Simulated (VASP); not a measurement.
Wanted: the native input for a VASP 6.6.1 run.

* Task: single point
* Functional: PBE
* Potentials or basis: VASP PAW PBE potentials, release 64 (La, P)
* Cutoff: 520 eV
* k mesh: 2 × 2 × 2
* Occupations: fermi-dirac, width 0.05 eV
* Spin: no spin polarisation
* Dipole correction: no
* Further INCAR settings: LREAL = Auto; ALGO = Normal; EDIFF = 1e-06; NBANDS = 72

The structure of La7P8 (a cell with a defect) lies in POSCAR:

```
La7P8
1.0
    0.0000000000      5.9839240000      5.9839240000
    5.9839240000      0.0000000000      5.9839240000
    5.9839240000      5.9839240000      0.0000000000
La P
7 8
Direct
   -0.0107925836     -0.0083826265     -0.0081155777
   -0.0003844467      0.1100263807      0.3885797179
    0.0100168384      0.5067159944      0.5069935714
    0.5251213084     -0.0083849661     -0.0081129038
    0.4995819633     -0.0175210280      0.5161249541
    0.4996093700      0.5215158983     -0.0229119721
    0.4741041999      0.5067179162      0.5069878060
    0.2984933465      0.2512606276      0.2473526569
    0.2471479417      0.2257958991      0.7777024742
    0.2439136092      0.7739667984      0.2360067574
    0.2381512533      0.7597930722      0.7388093499
    0.7006990730      0.2512249487      0.2473784761
    0.7552825704      0.2625958318      0.7246393002
    0.7520413027      0.7209027053      0.2728076092
    0.7610127568      0.7598325948      0.7387736709
```

One way to write it, as run:

INCAR

```
SYSTEM = La7P8
PREC = Accurate
ENCUT = 520
EDIFF = 1E-6
ISMEAR = -1
SIGMA = 0.05
LREAL = Auto
LASPH = .TRUE.
NELM = 100
ALGO = Normal
ISIF = 2
LWAVE = .FALSE.
LCHARG = .FALSE.
GGA = PE
NBANDS = 72
```

KPOINTS

```
regular mesh
0
G
  2 2 2
  0 0 0
```

Potentials or basis: VASP PAW PBE potentials, release 64 (La, P).

Command:

```sh
$ cat potpaw_PBE.64/La/POTCAR potpaw_PBE.64/P/POTCAR > POTCAR
$ mpirun -np 1 vasp_std > vasp.out
```

Results of the run:

```yaml
Pressure: 1.7 GPa
Largest_force: 1.620 eV/Å
Band_gap_on_the_k_mesh: none (metal or under the smearing width)
```

Caveat: the k mesh is coarse (spacing up to 0.45 Å⁻¹), so the values aren't converged.

Wall time 8.6 min on 1 thread of Intel(R) Xeon(R) 6975P-C (Granite Rapids) (shared host), peak memory 0.64 GiB.
